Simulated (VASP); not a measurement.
# ZrOs3 (Pm-3m) in VASP: notebook

The runs below take ZrOs3 through single point, relaxation of cell and atoms, with PBEsol.

All numbers are computed with VASP 6.6.1; they aren't measurements. Logs are shortened: lines on timing, memory, paths and dates and some standing lists are left out, and cuts for length are marked.

## (1) The cell of the first run

The structure is cubic, space group Pm-3m (No. 221). The conventional cell has a = 3.944 Å, b = 3.944 Å, c = 3.944 Å, α = 90.00°, β = 90.00°, γ = 90.00°. Zr (site symmetry m-3m) has 12 Os at 2.79 Å within 3.7 Å. Within 3.7 Å of Os (site symmetry 4/mmm) lie 4 Zr at 2.79 Å and 8 Os at 2.79 Å.

## (2) Single point, PBEsol

Contents of INCAR:

```
PREC = Accurate
ENCUT = 520
EDIFF = 1E-6
ISMEAR = 0
SIGMA = 0.1
LREAL = False
LASPH = True
NELM = 100
ALGO = Normal
ISIF = 2
LWAVE = False
LCHARG = False
GGA = PS
NBANDS = 26
```

Contents of KPOINTS:

```
regular mesh
0
Gamma
  6 6 6
```

Contents of POSCAR:

```
ZrOs3
1.0
    3.9441907337      0.0000000000      0.0000000000
    0.0000000000      3.9441907337      0.0000000000
    0.0000000000      0.0000000000      3.9441907337
Zr Os
1 3
Direct
    0.0000000000      0.0000000000      0.0000000000
    0.5000000000      0.5000000000      0.0000000000
    0.5000000000      0.0000000000      0.5000000000
    0.0000000000      0.5000000000      0.5000000000
```

Potentials or basis: VASP PAW PBE potentials, release 64 (Zr_sv, Os).

Started as:

```sh
> cat potpaw_PBE.64/Zr_sv/POTCAR potpaw_PBE.64/Os/POTCAR > POTCAR
> mpirun -np 1 vasp_std > vasp.out
```

OUTCAR:

```text
PREC = Accurate
   ENCUT = 520
   EDIFF = 1E-6
   ISMEAR = 0
   LREAL = False
   LASPH = True
   NELM = 100
   ISIF = 2
   GGA = PS

 ion  position               nearest neighbor table
   1  0.000  0.000  0.000-   2 2.79   3 2.79   4 2.79   3 2.79   4 2.79   2 2.79   4 2.79   4 2.79
                             2 2.79   3 2.79   3 2.79   2 2.79
   2  0.500  0.500  0.000-   1 2.79   3 2.79   4 2.79   3 2.79   4 2.79   1 2.79   3 2.79   3 2.79
                             1 2.79   4 2.79   4 2.79   1 2.79
   3  0.500  0.000  0.500-   1 2.79   2 2.79   4 2.79   1 2.79   2 2.79   2 2.79   4 2.79   2 2.79
                             1 2.79   4 2.79   1 2.79   4 2.79
   4  0.000  0.500  0.500-   1 2.79   2 2.79   3 2.79   1 2.79   2 2.79   1 2.79   3 2.79   1 2.79
                             2 2.79   3 2.79   2 2.79   3 2.79

  LATTYP: Found a simple cubic cell.
 ALAT       =     3.9441907337

  Lattice vectors:

 A1 = (   3.9441907337,   0.0000000000,   0.0000000000)
 A2 = (   0.0000000000,   3.9441907337,   0.0000000000)
 A3 = (   0.0000000000,   0.0000000000,   3.9441907337)

Analysis of symmetry for initial positions (statically):
=====================================================================
 Subroutine PRICEL returns:
 Original cell was already a primitive cell.

 Routine SETGRP: Setting up the symmetry group for a
 simple cubic supercell.

 Subroutine GETGRP returns: Found 48 space group operations
 (whereof 48 operations were pure point group operations)
 out of a pool of 48 trial point group operations.

The static configuration has the point symmetry O_h .

Analysis of symmetry for dynamics (positions and initial velocities):
=====================================================================
 Subroutine PRICEL returns:
 Original cell was already a primitive cell.

 Routine SETGRP: Setting up the symmetry group for a
 simple cubic supercell.

 Subroutine GETGRP returns: Found 48 space group operations
 (whereof 48 operations were pure point group operations)
 out of a pool of 48 trial point group operations.

The dynamic configuration has the point symmetry O_h .

 Subroutine INISYM returns: Found 48 space group operations
 (whereof 48 operations are pure point group operations),
 and found     1 'primitive' translations

----------------------------------------------------------------------------------------

                                     Primitive cell

  volume of cell :      61.3584

  direct lattice vectors                    reciprocal lattice vectors
     3.944190734  0.000000000  0.000000000     0.253537435  0.000000000  0.000000000
     0.000000000  3.944190734  0.000000000     0.000000000  0.253537435  0.000000000
     0.000000000  0.000000000  3.944190734     0.000000000  0.000000000  0.253537435

  length of vectors
     3.944190734  3.944190734  3.944190734     0.253537435  0.253537435  0.253537435

  position of ions in fractional coordinates (direct lattice)
     0.000000000  0.000000000  0.000000000
     0.500000000  0.500000000  0.000000000
     0.500000000  0.000000000  0.500000000
     0.000000000  0.500000000  0.500000000

  ion indices of the primitive-cell ions
   primitive index   ion index
                 1           1
                 2           2
                 3           3
                 4           4

----------------------------------------------------------------------------------------

 KPOINTS: regular mesh

Automatic generation of k-mesh.
 Grid dimensions read from file:
 generate k-points for:    6    6    6

 Generating k-lattice:

  Cartesian coordinates                     Fractional coordinates (reciprocal lattice)
     0.042256239  0.000000000  0.000000000     0.166666667  0.000000000  0.000000000
     0.000000000  0.042256239  0.000000000     0.000000000  0.166666667  0.000000000
     0.000000000  0.000000000  0.042256239     0.000000000  0.000000000  0.166666667

  Length of vectors
     0.042256239  0.042256239  0.042256239

  Shift w.r.t. Gamma in fractional coordinates (k-lattice)
     0.000000000  0.000000000  0.000000000

 Subroutine IBZKPT returns following result:
 ===========================================

 Found     20 irreducible k-points:

 Following reciprocal coordinates:
            Coordinates               Weight
  0.000000  0.000000  0.000000      1.000000
  0.166667  0.000000  0.000000      6.000000
  0.333333  0.000000  0.000000      6.000000
  0.500000  0.000000  0.000000      3.000000
  0.166667  0.166667  0.000000     12.000000
  0.333333  0.166667  0.000000     24.000000
[... 12 lines left out ...]
  0.500000  0.500000  0.333333      6.000000
  0.500000  0.500000  0.500000      1.000000
   k-points           NKPTS =     20   k-points in BZ     NKDIM =     20   number of bands    NBANDS=     26
   number of dos      NEDOS =    301   number of ions     NIONS =      4
   total plane-waves  NPLWV =  27000
   dimension x,y,z NGX =    30 NGY =   30 NGZ =   30
   dimension x,y,z NGXF=    60 NGYF=   60 NGZF=   60
   ions per type =               1   3
   NGX,Y,Z   is equivalent  to a cutoff of  12.64, 12.64, 12.64 a.u.
   NGXF,Y,Z  is equivalent  to a cutoff of  25.29, 25.29, 25.29 a.u.
 SYSTEM =  unknown system
   PREC   = accura    normal or accurate (medium, high low for compatibility)
   ISTART =      0    job   : 0-new  1-cont  2-samecut
   ICHARG =      2    charge: 1-file 2-atom 10-const
   ISPIN  =      1    spin polarized calculation?
   LNONCOLLINEAR =      F non collinear calculations
   LSORBIT =      F    spin-orbit coupling
   LASPH  =      T    aspherical Exc in radial PAW
   ENCUT  =  520.0 eV  38.22 Ry    6.18 a.u.   7.33  7.33  7.33*2*pi/ulx,y,z
   NELM   =    100;   NELMIN=  2; NELMDL= -5     # of ELM steps
   EDIFF  = 0.1E-05   stopping-criterion for ELM
   LREAL  =      F    real-space projection
   EDIFFG = 0.1E-04   stopping-criterion for IOM
   NSW    =      0    number of steps for IOM
   IBRION =     -1    ionic relax: 0-MD 1-quasi-New 2-CG
   NFREE  =      0    steps in history (QN), initial steepest desc. (CG)
   ISIF   =      2    stress and relaxation
   ISYM   =      2    0-nonsym 1-usesym 2-fastsym
   POTIM  = 0.5000    time-step for ionic-motion
   TEBEG  =    0.0;   TEEND  =   0.0 temperature during run
   PSTRESS=    0.0 pullay stress
   NELECT =      36.0000    total number of electrons
   NUPDOWN=      -1.0000    fix difference up-down
   EMIN   =  10.00;   EMAX   =-10.00  energy-range for DOS
   EFERMI =   0.00;   METHOD = LEGACY
   ISMEAR =     0;   SIGMA  =   0.10  broadening in eV -4-tet -1-fermi 0-gaus
   EFERMI_NEDOS =   21; number of points for ismear=-14 and -15
   IALGO  =     38    algorithm
   IMIX   =      4    mixing-type and parameters
     AMIX     =   0.40;   BMIX     =  1.00
     AMIX_MAG =   1.60;   BMIX_MAG =  1.00
  volume/ion in A,a.u.               =      15.34       103.52
  Fermi-wavevector in a.u.,A,eV,Ry     =   1.370517  2.589902 25.556052  1.878317
  Thomas-Fermi vector in A             =   2.496296
   LORBIT       =      0    0 simple, 1 ext, 2 COOP (PROOUT), +10 PAW based schemes
   GGA     = PS    functional components
   LHFCALC =     F    Hartree Fock is set to
   AEXX    =    0.0000 exact exchange contribution
   IVDW    =     0    specifies the selected vdW correction
   LEPSILON=     F    determine dielectric tensor
   LRPA    =     F    only Hartree local field effects (RPA)
 non-spin polarized calculation
 Gauss-broadening in eV      SIGMA  =   0.10
  energy-cutoff  :      520.00
  volume of cell :       61.36
 maximum number of plane-waves:      1675
 NGX is ok and might be reduce to    30
   NGX = 15   NGY = 15   NGZ = 15

 number of electron      36.0000003 magnetization

 Free energy of the ion-electron system (eV)
  ---------------------------------------------------
  ext. energy  EPLUGINS =         0.00000000
  ---------------------------------------------------
  free energy    TOTEN  =       -45.93104116 eV

  energy without entropy =      -45.90863643  energy(sigma->0) =      -45.91983879

 E-fermi :   9.1496     XC(G=0): -13.5204

 val. band max:        9.1347346208   @ k =   0.5000   0.3333   0.0000
 cond. band min:       9.1629395082   @ k =   0.5000   0.3333   0.0000
 fundamental gap:      0.0282048874
 Fermi energy:         9.1495812994

 k-point     1 :       0.0000    0.0000    0.0000
  band No.  band energies     occupation
      1     -38.4735      2.00000
      2     -16.6553      2.00000
      3     -16.6553      2.00000
      4     -16.6553      2.00000
      5       0.1523      2.00000
      6       3.0664      2.00000
[... 18 lines left out ...]
     25      14.3200      0.00000
     26      15.8560      0.00000

 k-point     2 :       0.1667    0.0000    0.0000
  band No.  band energies     occupation
      1     -38.4711      2.00000
      2     -16.6938      2.00000
      3     -16.6624      2.00000
      4     -16.6624      2.00000
      5       0.5599      2.00000
      6       3.2967      2.00000
[... 18 lines left out ...]
     25      14.0755      0.00000
     26      15.8136      0.00000

 k-point     3 :       0.3333    0.0000    0.0000
  band No.  band energies     occupation
      1     -38.4663      2.00000
      2     -16.7697      2.00000
      3     -16.6765      2.00000
      4     -16.6765      2.00000
      5       1.6515      2.00000
      6       3.6900      2.00000
[... 18 lines left out ...]
     25      13.4221      0.00000
     26      15.7480      0.00000

 k-point     4 :       0.5000    0.0000    0.0000
  band No.  band energies     occupation
      1     -38.4638      2.00000
      2     -16.8071      2.00000
      3     -16.6835      2.00000
      4     -16.6835      2.00000
      5       2.6328      2.00000
      6       3.6199      2.00000
[... 18 lines left out ...]
     25      13.1783      0.00000
     26      15.7222      0.00000

 k-point     5 :       0.1667    0.1667    0.0000
  band No.  band energies     occupation
      1     -38.4691      2.00000
      2     -16.7097      2.00000
      3     -16.6825      2.00000
      4     -16.6692      2.00000
      5       0.9398      2.00000
      6       3.6138      2.00000
[... 18 lines left out ...]
     25      14.3421      0.00000
     26      14.8056      0.00000

 k-point     6 :       0.3333    0.1667    0.0000
  band No.  band energies     occupation
      1     -38.4650      2.00000
      2     -16.7654      2.00000
      3     -16.6978      2.00000
      4     -16.6829      2.00000
      5       1.9652      2.00000
      6       4.0210      2.00000
[... 311 lines left out ...]
 k-point    17 :       0.3333    0.3333    0.3333
  band No.  band energies     occupation
      1     -38.4620      2.00000
      2     -16.7529      2.00000
      3     -16.7134      2.00000
      4     -16.7134      2.00000
      5       2.8022      2.00000
      6       3.7449      2.00000
[... 18 lines left out ...]
     25      13.5724      0.00000
     26      15.3697      0.00000

 k-point    18 :       0.5000    0.3333    0.3333
  band No.  band energies     occupation
      1     -38.4618      2.00000
      2     -16.7368      2.00000
      3     -16.7324      2.00000
      4     -16.7061      2.00000
      5       3.0053      2.00000
      6       3.2831      2.00000
[... 18 lines left out ...]
     25      13.5648      0.00000
     26      14.4126      0.00000

 k-point    19 :       0.5000    0.5000    0.3333
  band No.  band energies     occupation
      1     -38.4621      2.00000
      2     -16.7249      2.00000
      3     -16.7249      2.00000
      4     -16.7118      2.00000
      5       3.0412      2.00000
      6       3.0663      2.00000
[... 18 lines left out ...]
     25      13.5331      0.00000
     26      14.1722      0.00000

 k-point    20 :       0.5000    0.5000    0.5000
  band No.  band energies     occupation
      1     -38.4626      2.00000
      2     -16.7129      2.00000
      3     -16.7129      2.00000
      4     -16.7129      2.00000
      5       2.7755      2.00000
      6       2.7755      2.00000
[... 18 lines left out ...]
     25      13.8114      0.00000
     26      13.8114      0.00000

------------------------ aborting loop because EDIFF is reached ----------------------------------------

  FORCE on cell =-STRESS in cart. coord.  units (eV):
  Direction    XX          YY          ZZ          XY          YZ          ZX
  --------------------------------------------------------------------------------------
  -------------------------------------------------------------------------------------
  Total        0.1268875      0.1268875      0.1268875      0.0000000      0.0000000     -0.0000000
  in kB        3.3132614      3.3132614      3.3132614      0.0000000      0.0000000     -0.0000000
  external PRESSURE =       3.3132614 kB  Pullay stress =       0.0000000 kB

 VOLUME and BASIS-vectors are now :
 -----------------------------------------------------------------------------
  energy-cutoff  :      520.00
  volume of cell :       61.36
      direct lattice vectors                 reciprocal lattice vectors
     3.944190734  0.000000000  0.000000000     0.253537435  0.000000000  0.000000000
     0.000000000  3.944190734  0.000000000     0.000000000  0.253537435  0.000000000
     0.000000000  0.000000000  3.944190734     0.000000000  0.000000000  0.253537435

 POSITION                                       TOTAL-FORCE (eV/Angst)
 -----------------------------------------------------------------------------------
      0.00000      0.00000      0.00000         0.000000      0.000000      0.000000
      1.97210      1.97210      0.00000         0.000000      0.000000      0.000000
      1.97210      0.00000      1.97210         0.000000      0.000000      0.000000
      0.00000      1.97210      1.97210         0.000000      0.000000      0.000000
 -----------------------------------------------------------------------------------
    total drift:                                0.000000      0.000000     -0.000000

  FREE ENERGIE OF THE ION-ELECTRON SYSTEM (eV)
  ---------------------------------------------------
  free  energy   TOTEN  =       -45.9310411560 eV

  energy  without entropy=      -45.9086364334  energy(sigma->0) =      -45.91983879
```

It took 22 s on 1 thread of Intel Xeon 6975P-C (Granite Rapids), shared host; peak memory 0.18 GiB.

What came out:

| Item | Value |
| --- | --- |
| Free energy | -45.9310 eV |
| Pressure | 0.3 GPa |
| Band gap on the k mesh | zero (band 18 reaches 12.32 eV, above the bottom of band 19 at 8.25 eV) |

Levels at points of the mesh, in eV from the Fermi level:
```
           k point  band 16  band 17  band 18  band 19  band 20  band 21
(0.00, 0.00, 0.00)     0.93     2.54     3.17     3.17     3.17     3.32
(0.50, 0.00, 0.00)    -1.12    -0.44    -0.18    -0.18     1.36     2.12
(0.50, 0.50, 0.00)    -1.39    -0.91    -0.86    -0.86     0.21     0.25
(0.50, 0.50, 0.50)    -1.02    -0.06     1.34     1.34     1.34     2.57
```

Caveat: the PAW data sets were made with another functional, which shifts forces and pressure a little; spin-orbit coupling is left out, which moves the levels of the heavy elements.

## (3) Relaxation of cell and atoms, PBEsol

This run uses another cell than the first one, of 15.96 Å³/atom, 1.040 times its volume.

Contents of INCAR:

```
ALGO     = Normal         # electronic algorithm
EDIFF    = 1E-7           # SCF threshold, eV
EDIFFG   = -0.03          # ionic threshold
ENCUT    = 600            # plane-wave cutoff, eV
GGA      = PS             # functional
IBRION   = 2              # ionic algorithm
ISIF     = 3              # what is computed and relaxed
ISMEAR   = 0              # smearing method
LASPH    = True           # aspherical terms in the spheres
LCHARG   = False          # write CHGCAR
LREAL    = False          # projectors in reciprocal space
LWAVE    = False          # write WAVECAR
NELM     = 80             # most SCF steps
NSW      = 80             # ionic steps
PREC     = Accurate       # precision mode
SIGMA    = 0.1            # smearing width, eV
```

Contents of KPOINTS:

```
k-points
0
Gamma
  6 6 6
```

Contents of POSCAR:

```
ZrOs3
1.0
    3.9965870000      0.0000000000      0.0000000000
    0.0000000000      3.9965870000      0.0000000000
    0.0000000000      0.0000000000      3.9965870000
Zr Os
1 3
Direct
    0.0000000000      0.0000000000      0.0000000000
    0.5000000000      0.5000000000      0.0000000000
    0.5000000000      0.0000000000      0.5000000000
    0.0000000000      0.5000000000      0.5000000000
```

Potentials or basis: VASP PAW PBE potentials, release 64 (Zr_sv, Os).

Started as:

```sh
> cat potpaw_PBE.64/Zr_sv/POTCAR potpaw_PBE.64/Os/POTCAR > POTCAR
> mpirun -np 1 vasp_std > vasp.out
```

It took 58 s on 1 thread of Intel Xeon 6975P-C (Granite Rapids), shared host; peak memory 0.2 GiB.

The run converged. Its results:

- Free energy: -45.9334 eV
- Relaxed volume: 15.37 Å³/atom
- Relaxed cell: a = 3.946 Å, b = 3.946 Å, c = 3.946 Å, α = 90.00°, β = 90.00°, γ = 90.00°
- Space group after relaxing (to 0.05 Å): Pm-3m (No. 221)
- Energy gained by relaxing: 20.8 meV/atom
- Ionic steps: 4
- Pressure after relaxing: -0.1 GPa
- Band gap on the k mesh: zero (band 18 reaches 12.28 eV, above the bottom of band 19 at 8.23 eV)

The path:
| step | energy change (eV) | largest force (eV/Å) | pressure (GPa) | volume (Å³) |
| --- | --- | --- | --- | --- |
| 1 | 0.0000 | 0.0000 | -10.73 | 63.84 |
| 2 | 0.8690 | 0.0000 | 48.87 | 54.46 |
| 3 | -0.0830 | 0.0000 | -0.58 | 61.56 |
| 4 | -0.0832 | 0.0000 | -0.10 | 61.46 |

Final structure:
```cif
data_structure
_symmetry_space_group_name_H-M 'P 1'
_symmetry_Int_Tables_number 1
_cell_length_a 3.9464
_cell_length_b 3.9464
_cell_length_c 3.9464
_cell_angle_alpha 90.000
_cell_angle_beta 90.000
_cell_angle_gamma 90.000
_cell_volume 61.46
loop_
_atom_site_label
_atom_site_type_symbol
_atom_site_fract_x
_atom_site_fract_y
_atom_site_fract_z
_atom_site_occupancy
Zr1 Zr 0.00000 0.00000 0.00000 1
Os1 Os 0.50000 0.50000 0.00000 1
Os2 Os 0.50000 0.00000 0.50000 1
Os3 Os 0.00000 0.50000 0.50000 1
```

Levels at points of the mesh, in eV from the Fermi level:
| k point | band 16 | band 17 | band 18 | band 19 | band 20 | band 21 |
| --- | --- | --- | --- | --- | --- | --- |
| (0.00, 0.00, 0.00) | 0.93 | 2.53 | 3.16 | 3.16 | 3.16 | 3.31 |
| (0.50, 0.00, 0.00) | -1.11 | -0.44 | -0.18 | -0.18 | 1.36 | 2.11 |
| (0.50, 0.50, 0.00) | -1.39 | -0.91 | -0.86 | -0.86 | 0.21 | 0.25 |
| (0.50, 0.50, 0.50) | -1.02 | -0.06 | 1.34 | 1.34 | 1.34 | 2.56 |

Caveat: the PAW data sets were made with another functional, which shifts forces and pressure a little; spin-orbit coupling is left out, which moves the levels of the heavy elements.
